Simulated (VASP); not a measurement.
# TeAs (I4/mmm) in VASP: notebook

TeAs is run at these levels: r2SCAN; tasks: single point.

Program: VASP 6.6.1. These are calculated values, not measurements. Logs are shortened: lines on timing, memory, paths and dates and some standing lists are left out, and cuts for length are marked.

## Step 1: The cell of the first run

It takes space group I4/mmm (No. 139, tetragonal). Conventional cell: a = 4.197 Å, b = 4.197 Å, c = 6.380 Å, α = 90.00°, β = 90.00°, γ = 90.00°. Te (site symmetry 4/mmm) has 6 As at 2.97 to 3.19 Å within 3.9 Å. Within 3.9 Å of As (site symmetry 4/mmm) lie 6 Te at 2.97 to 3.19 Å.

## Step 2: Single point, r2SCAN (strain +0.0750 x Voigt [0, 1, 0, 0, 0, 0])

The input, POSCAR:

```
TeAs
1.0
    0.0000000000      3.1902420250      2.9676670000
    2.9676670000      0.0000000000      2.9676670000
    2.9676670000      3.1902420250      0.0000000000
Te As
1 1
Direct
    0.5000000000      0.5000000000      0.5000000000
    0.0000000000      0.0000000000      0.0000000000
```

The input, INCAR.step1:

```
PREC = Accurate
ENCUT = 520
ISMEAR = 0
SIGMA = 0.15
LREAL = F
LASPH = T
NELM = 80
NBANDS = 12
GGA = PE
ALGO = Normal
EDIFF = 1E-4
LWAVE = T
LCHARG = F
```

The input, INCAR.step2:

```
PREC = Accurate
ENCUT = 520
EDIFF = 1E-7
ISMEAR = 0
SIGMA = 0.15
LREAL = F
LASPH = T
NELM = 80
ALGO = Normal
ISIF = 2
LWAVE = F
LCHARG = T
METAGGA = R2SCAN
LMIXTAU = T
LELF = T
LVHAR = T
NBANDS = 12
ISTART = 1
```

The input, KPOINTS:

```
regular mesh
0
Gamma
  14 14 14
```

Potentials or basis: VASP PAW PBE potentials, release 64 (Te, As).

Run with:

```sh
> cat potpaw_PBE.64/Te/POTCAR potpaw_PBE.64/As/POTCAR > POTCAR
> cp INCAR.step1 INCAR
> mpirun -np 1 vasp_std > vasp.out
> cp INCAR.step2 INCAR
> mpirun -np 1 vasp_std > vasp.out
```

OUTCAR:

```text
PREC = Accurate
   ENCUT = 520
   EDIFF = 1E-7
   ISMEAR = 0
   LREAL = F
   LASPH = T
   NELM = 80
   ISIF = 2
   METAGGA = R2SCAN
   ISTART = 1

 ion  position               nearest neighbor table
   1  0.500  0.500  0.500-   2 2.97   2 2.97   2 2.97   2 2.97   2 3.19   2 3.19
   2  0.000  0.000  0.000-   1 2.97   1 2.97   1 2.97   1 2.97   1 3.19   1 3.19

  LATTYP: Found a body centered tetragonal cell.
 ALAT       =     4.1969149200
 C/A-ratio  =     1.5202795796

  Lattice vectors:

 A1 = (   0.0000000000,  -3.1902420250,   2.9676670000)
 A2 = (   0.0000000000,  -3.1902420250,  -2.9676670000)
 A3 = (   2.9676670000,   3.1902420250,   0.0000000000)

Analysis of symmetry for initial positions (statically):
=====================================================================
 Subroutine PRICEL returns:
 Original cell was already a primitive cell.

 Routine SETGRP: Setting up the symmetry group for a
 body centered tetragonal supercell.

 Subroutine GETGRP returns: Found 16 space group operations
 (whereof 16 operations were pure point group operations)
 out of a pool of 16 trial point group operations.

The static configuration has the point symmetry D_4h.

Analysis of symmetry for dynamics (positions and initial velocities):
=====================================================================
 Subroutine PRICEL returns:
 Original cell was already a primitive cell.

 Routine SETGRP: Setting up the symmetry group for a
 body centered tetragonal supercell.

 Subroutine GETGRP returns: Found 16 space group operations
 (whereof 16 operations were pure point group operations)
 out of a pool of 16 trial point group operations.

The dynamic configuration has the point symmetry D_4h.

 Subroutine INISYM returns: Found 16 space group operations
 (whereof 16 operations are pure point group operations),
 and found     1 'primitive' translations

----------------------------------------------------------------------------------------

                                     Primitive cell

  volume of cell :      56.1932

  direct lattice vectors                    reciprocal lattice vectors
     0.000000000  3.190242025  2.967667000    -0.168482515  0.156727921  0.168482515
     2.967667000  0.000000000  2.967667000     0.168482515 -0.156727921  0.168482515
     2.967667000  3.190242025  0.000000000     0.168482515  0.156727921 -0.168482515

  length of vectors
     4.357142596  4.196914920  4.357142596     0.285195296  0.285195296  0.285195296

  position of ions in fractional coordinates (direct lattice)
     0.500000000  0.500000000  0.500000000
     0.000000000  0.000000000  0.000000000

  ion indices of the primitive-cell ions
   primitive index   ion index
                 1           1
                 2           2

----------------------------------------------------------------------------------------

 KPOINTS: regular mesh

Automatic generation of k-mesh.
 Grid dimensions read from file:
 generate k-points for:   14   14   14

 Generating k-lattice:

  Cartesian coordinates                     Fractional coordinates (reciprocal lattice)
    -0.012034465  0.011194851  0.012034465     0.071428571  0.000000000  0.000000000
     0.012034465 -0.011194851  0.012034465    -0.000000000  0.071428571 -0.000000000
     0.012034465  0.011194851 -0.012034465     0.000000000  0.000000000  0.071428571

  Length of vectors
     0.020371093  0.020371093  0.020371093

  Shift w.r.t. Gamma in fractional coordinates (k-lattice)
     0.000000000  0.000000000  0.000000000

 Subroutine IBZKPT returns following result:
 ===========================================

 Found    244 irreducible k-points:

 Following reciprocal coordinates:
            Coordinates               Weight
  0.000000  0.000000  0.000000      1.000000
  0.071429  0.000000 -0.000000      8.000000
  0.142857  0.000000 -0.000000      8.000000
  0.214286  0.000000 -0.000000      8.000000
  0.285714  0.000000 -0.000000      8.000000
  0.357143  0.000000 -0.000000      8.000000
[... 16 lines left out ...]
  0.214286  0.142857 -0.000000     16.000000
  0.285714  0.142857 -0.000000     16.000000
 [... further k-points ...]
   k-points           NKPTS =    244   k-points in BZ     NKDIM =    244   number of bands    NBANDS=     12
   number of dos      NEDOS =    301   number of ions     NIONS =      2
   total plane-waves  NPLWV =  32768
   dimension x,y,z NGX =    32 NGY =   32 NGZ =   32
   dimension x,y,z NGXF=    64 NGYF=   64 NGZF=   64
   ions per type =               1   1
   NGX,Y,Z   is equivalent  to a cutoff of  12.21, 12.68, 12.21 a.u.
   NGXF,Y,Z  is equivalent  to a cutoff of  24.42, 25.35, 24.42 a.u.
 SYSTEM =  unknown system
   PREC   = accura    normal or accurate (medium, high low for compatibility)
   ISTART =      1    job   : 0-new  1-cont  2-samecut
   ICHARG =      0    charge: 1-file 2-atom 10-const
   ISPIN  =      1    spin polarized calculation?
   LNONCOLLINEAR =      F non collinear calculations
   LSORBIT =      F    spin-orbit coupling
   LASPH  =      T    aspherical Exc in radial PAW
   ENCUT  =  520.0 eV  38.22 Ry    6.18 a.u.   8.10  7.80  8.10*2*pi/ulx,y,z
   NELM   =     80;   NELMIN=  2; NELMDL=  0     # of ELM steps
   EDIFF  = 0.1E-06   stopping-criterion for ELM
   LREAL  =      F    real-space projection
   EDIFFG = 0.1E-05   stopping-criterion for IOM
   NSW    =      0    number of steps for IOM
   IBRION =     -1    ionic relax: 0-MD 1-quasi-New 2-CG
   NFREE  =      0    steps in history (QN), initial steepest desc. (CG)
   ISIF   =      2    stress and relaxation
   ISYM   =      2    0-nonsym 1-usesym 2-fastsym
   POTIM  = 0.5000    time-step for ionic-motion
   TEBEG  =    0.0;   TEEND  =   0.0 temperature during run
   PSTRESS=    0.0 pullay stress
   NELECT =      11.0000    total number of electrons
   NUPDOWN=      -1.0000    fix difference up-down
   EMIN   =  10.00;   EMAX   =-10.00  energy-range for DOS
   EFERMI =   0.00;   METHOD = LEGACY
   ISMEAR =     0;   SIGMA  =   0.15  broadening in eV -4-tet -1-fermi 0-gaus
   EFERMI_NEDOS =   21; number of points for ismear=-14 and -15
   IALGO  =     38    algorithm
   IMIX   =      4    mixing-type and parameters
     AMIX     =   0.40;   BMIX     =  1.00
     AMIX_MAG =   1.60;   BMIX_MAG =  1.00
  volume/ion in A,a.u.               =      28.10       189.61
  Fermi-wavevector in a.u.,A,eV,Ry     =   0.950556  1.796291 12.293637  0.903557
  Thomas-Fermi vector in A             =   2.078944
   LORBIT       =      0    0 simple, 1 ext, 2 COOP (PROOUT), +10 PAW based schemes
   METAGGA = R2SCAN    functional components
   LHFCALC =     F    Hartree Fock is set to
   AEXX    =    0.0000 exact exchange contribution
   IVDW    =     0    specifies the selected vdW correction
   LEPSILON=     F    determine dielectric tensor
   LRPA    =     F    only Hartree local field effects (RPA)
 non-spin polarized calculation
 Gauss-broadening in eV      SIGMA  =   0.15
  energy-cutoff  :      520.00
  volume of cell :       56.19
 maximum number of plane-waves:      1526
   NGX = 17   NGY = 15   NGZ = 17

 number of electron      11.0000000 magnetization

 Free energy of the ion-electron system (eV)
  ---------------------------------------------------
  ext. energy  EPLUGINS =         0.00000000
  ---------------------------------------------------
  free energy    TOTEN  =       -39.71049450 eV

  energy without entropy =      -39.69821234  energy(sigma->0) =      -39.70435342

 E-fermi :   5.3534     XC(G=0):  -9.9207

 val. band max:        5.3526531350   @ k =   0.3571  -0.4286   0.2143
 cond. band min:       5.3568281137   @ k =   0.3571   0.0714  -0.0000
 fundamental gap:      0.0041749787
 Fermi energy:         5.3533544999

 k-point     1 :       0.0000    0.0000    0.0000
  band No.  band energies     occupation
      1      -8.9063      2.00000
      2      -2.0460      2.00000
      3       2.4378      2.00000
      4       2.4378      2.00000
      5       3.5590      2.00000
      6       6.4508      0.00000
      7       8.3025      0.00000
      8       8.3025      0.00000
      9      10.5316      0.00000
     10      11.2075      0.00000
     11      11.2075      0.00000
     12      11.8919      0.00000

 k-point     2 :       0.0714    0.0000   -0.0000
  band No.  band energies     occupation
      1      -8.8523      2.00000
      2      -2.2237      2.00000
      3       2.4655      2.00000
      4       2.5303      2.00000
      5       3.5563      2.00000
      6       6.3027      0.00000
      7       8.0427      0.00000
      8       8.1010      0.00000
      9      10.6225      0.00000
     10      11.1964      0.00000
     11      11.3062      0.00000
     12      12.1576      0.00000

 k-point     3 :       0.1429    0.0000   -0.0000
  band No.  band energies     occupation
      1      -8.6907      2.00000
      2      -2.6987      2.00000
      3       2.5501      2.00000
      4       2.7568      2.00000
      5       3.5545      2.00000
      6       5.9320      0.00000
      7       7.4254      0.00000
      8       7.6010      0.00000
      9      10.8382      0.00000
     10      11.3416      0.00000
     11      11.5997      0.00000
     12      12.8700      0.00000

 k-point     4 :       0.2143    0.0000   -0.0000
  band No.  band energies     occupation
      1      -8.4237      2.00000
      2      -3.3577      2.00000
      3       2.6958      2.00000
      4       3.0237      2.00000
      5       3.5727      2.00000
      6       5.4704      0.26977
      7       6.6822      0.00000
      8       6.9754      0.00000
      9      11.1405      0.00000
     10      11.8317      0.00000
     11      12.0821      0.00000
     12      13.8744      0.00000

 k-point     5 :       0.2857    0.0000   -0.0000
  band No.  band energies     occupation
      1      -8.0552      2.00000
      2      -4.1045      2.00000
      3       2.9081      2.00000
      4       3.2568      2.00000
      5       3.6517      2.00000
      6       5.0131      1.99866
      7       5.9371      0.00000
      8       6.3386      0.00000
      9      11.6371      0.00000
     10      12.5966      0.00000
     11      12.7445      0.00000
     12      15.0143      0.00000
[... 228 lines left out ...]
      1      -8.7694      2.00000
      2      -2.4465      2.00000
      3       2.2224      2.00000
      4       2.7930      2.00000
      5       3.6956      2.00000
      6       5.8629      0.00000
      7       7.4397      0.00000
      8       8.4212      0.00000
      9      10.5857      0.00000
     10      11.1408      0.00000
     11      11.7454      0.00000
     12      12.7739      0.00000

 k-point    22 :       0.1429    0.1429    0.0000
  band No.  band energies     occupation
      1      -8.5948      2.00000
      2      -2.8882      2.00000
      3       1.9672      2.00000
      4       3.0565      2.00000
      5       3.9747      2.00000
      6       5.6379      0.00730
      7       6.7244      0.00000
      8       8.5758      0.00000
      9      10.1850      0.00000
     10      11.6745      0.00000
     11      12.2120      0.00000
     12      12.3861      0.00000

 k-point    23 :       0.2143    0.1429   -0.0000
  band No.  band energies     occupation
      1      -8.3893      2.00000
      2      -3.2978      2.00000
      3       1.8428      2.00000
      4       2.8649      2.00000
      5       4.4176      2.00000
      6       4.9452      1.99988
      7       6.7095      0.00000
      8       8.4816      0.00000
      9       9.9795      0.00000
     10      12.2944      0.00000
     11      12.6192      0.00000
     12      12.9727      0.00000

 k-point    24 :       0.2857    0.1429   -0.0000
  band No.  band energies     occupation
      1      -8.0824      2.00000
      2      -3.8597      2.00000
      3       1.8604      2.00000
      4       2.7238      2.00000
      5       3.8129      2.00000
      6       5.3347      1.13972
      7       6.4704      0.00000
      8       8.0610      0.00000
      9      10.0718      0.00000
     10      13.0689      0.00000
     11      13.4310      0.00000
     12      13.6734      0.00000

 [... further k-points ...]

------------------------ aborting loop because EDIFF is reached ----------------------------------------

  FORCE on cell =-STRESS in cart. coord.  units (eV):
  Direction    XX          YY          ZZ          XY          YZ          ZX
  --------------------------------------------------------------------------------------
  -------------------------------------------------------------------------------------
  Total       -0.9994166     -2.7431936     -0.9994166      0.0000000     -0.0000000      0.0000000
  in kB      -28.4952973    -78.2137445    -28.4952973      0.0000000     -0.0000000      0.0000000
  external PRESSURE =     -45.0681130 kB  Pullay stress =       0.0000000 kB

 VOLUME and BASIS-vectors are now :
 -----------------------------------------------------------------------------
  energy-cutoff  :      520.00
  volume of cell :       56.19
      direct lattice vectors                 reciprocal lattice vectors
     0.000000000  3.190242025  2.967667000    -0.168482515  0.156727921  0.168482515
     2.967667000  0.000000000  2.967667000     0.168482515 -0.156727921  0.168482515
     2.967667000  3.190242025  0.000000000     0.168482515  0.156727921 -0.168482515

 POSITION                                       TOTAL-FORCE (eV/Angst)
 -----------------------------------------------------------------------------------
      2.96767      3.19024      2.96767         0.000000      0.000000      0.000000
      0.00000      0.00000      0.00000        -0.000000     -0.000000     -0.000000
 -----------------------------------------------------------------------------------
    total drift:                                0.000000     -0.000000     -0.000000

  FREE ENERGIE OF THE ION-ELECTRON SYSTEM (eV)
  ---------------------------------------------------
  free  energy   TOTEN  =       -39.7104944956 eV

  energy  without entropy=      -39.6982123409  energy(sigma->0) =      -39.70435342
```

Run time: 5 min. Hardware: 1 thread of Intel Xeon 6975P-C (Granite Rapids), shared host; peak memory 0.32 GiB.

What came out:

- Free energy: -39.7105 eV
- Pressure: -4.5 GPa

Caveat: the cell differs from its parent crystal (strain +0.0750 x Voigt [0, 1, 0, 0, 0, 0]); the PAW data sets were made with another functional, which shifts forces and pressure a little; spin-orbit coupling is left out, which moves the levels of the heavy elements.

(Continued in part 2 of 2.)
